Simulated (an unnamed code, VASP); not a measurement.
LiCuAuO2 in VASP and in the unnamed code

The input INCAR:

```
SYSTEM = LiCuAuO2
  PREC = Accurate
  ENCUT = 520
  EDIFF = 1E-7
  ISMEAR = -1
  SIGMA = 0.05
  LREAL = .FALSE.
  LASPH = .TRUE.
  NELM = 100
  ALGO = Normal
  ISIF = 2
  LWAVE = .FALSE.
  LCHARG = .TRUE.
  GGA = PE
  LELF = .TRUE.
  LVHAR = .TRUE.
  NBANDS = 26
```

Contents of KPOINTS:

```
regular mesh
0
G
  9 9 4
  0 0 0
```

Contents of POSCAR:

```
LiCuAuO2
1.0
    2.8351857308     -1.6558957482      0.0000000000
    2.8351857308      1.6558957482      0.0000000000
   -2.0377817712      0.0000000000      7.2875720081
Au Cu O Li
1 1 2 1
Direct
    0.9820690000      0.9903520000      0.9524340000
    0.5361480000      0.5303930000      0.6352110000
    0.8846390000      0.8699360000      0.6452590000
    0.0935570000      0.0752110000      0.2247490000
    0.4291590000      0.4228260000      0.2446050000
```

input.yaml

```yaml
crystal:
  lattice:
    - [2.8351857308, -1.6558957482, 0.0]
    - [2.8351857308, 1.6558957482, 0.0]
    - [-2.0377817712, 0.0, 7.2875720081]
  atoms:
    - { symbol: Au, position: [0.982069, 0.990352, 0.952434] }
    - { symbol: Cu, position: [0.536148, 0.530393, 0.635211] }
    - { symbol: O, position: [0.884639, 0.869936, 0.645259] }
    - { symbol: O, position: [0.093557, 0.075211, 0.224749] }
    - { symbol: Li, position: [0.429159, 0.422826, 0.244605] }
hamiltonian:
  xc: pbe
  pseudopotentials: { kind: paw }
kpoints:
  mp_grid: { grid: [9, 9, 4] }
scf:
  occupations: { method: fermi_dirac, width: 0.05 }
output:
  forces: true
  stress: true
  eigenvalues: true
```

Change from the starting cell: atoms moved at random, drawn with an rms of 0.05 Å.

Alike in both runs: task single point; functional PBE; k mesh 9 × 9 × 4; occupations fermi-dirac, width 0.05 eV; no spin polarisation.

```csv
,VASP,unnamed code
version,VASP 6.6.1,unnamed code
potentials or method,"VASP PAW PBE potentials, release 64 (Au, Cu, O, Li_sv)",unnamed-code PAW
plane-wave cutoff (eV),520,420
valence electrons in the cell,37,53
```

```csv
,VASP,unnamed code,unnamed code less VASP
gap on the k mesh at the Fermi level (eV),none,none,-
rms of the force components (eV/Å),0.249,0.235,-0.0141
```

Atom by atom the forces differ by 0.029 eV/Å (rms over components). A gap of «none» marks a metal or a gap that the smearing closes. The two sets of potentials don't hold the same shells in valence.

Caveats: an odd number of electrons without spin polarisation forces a metal; a magnetic or distorted state may lie lower; the run has no spin polarisation; semilocal functionals often make such compounds metallic where correlation or magnetic order opens a gap, which also shifts bond lengths. Spin-orbit coupling is left out, which matters for the levels of Au.

How long it took:

|  | VASP | unnamed code |
| --- | --- | --- |
| wall time | not given | 17 s |
| run on | 1 core | 2 threads |
| processor | Intel Xeon 6975P-C (Granite Rapids) | Arm Neoverse V1 |
| launch command | `mpirun -np 1 vasp_std > vasp.out` | `dft run input.yaml --threads 2 --pin off --max-ram 5120MiB --backend cpu --events-out ev --progress --plain --runs-dir out` |

Each run was timed once on a host shared with other jobs, which can slow it. A time includes anything else that the run computed. The unnamed code was a development build. These times show the scale of the cost.
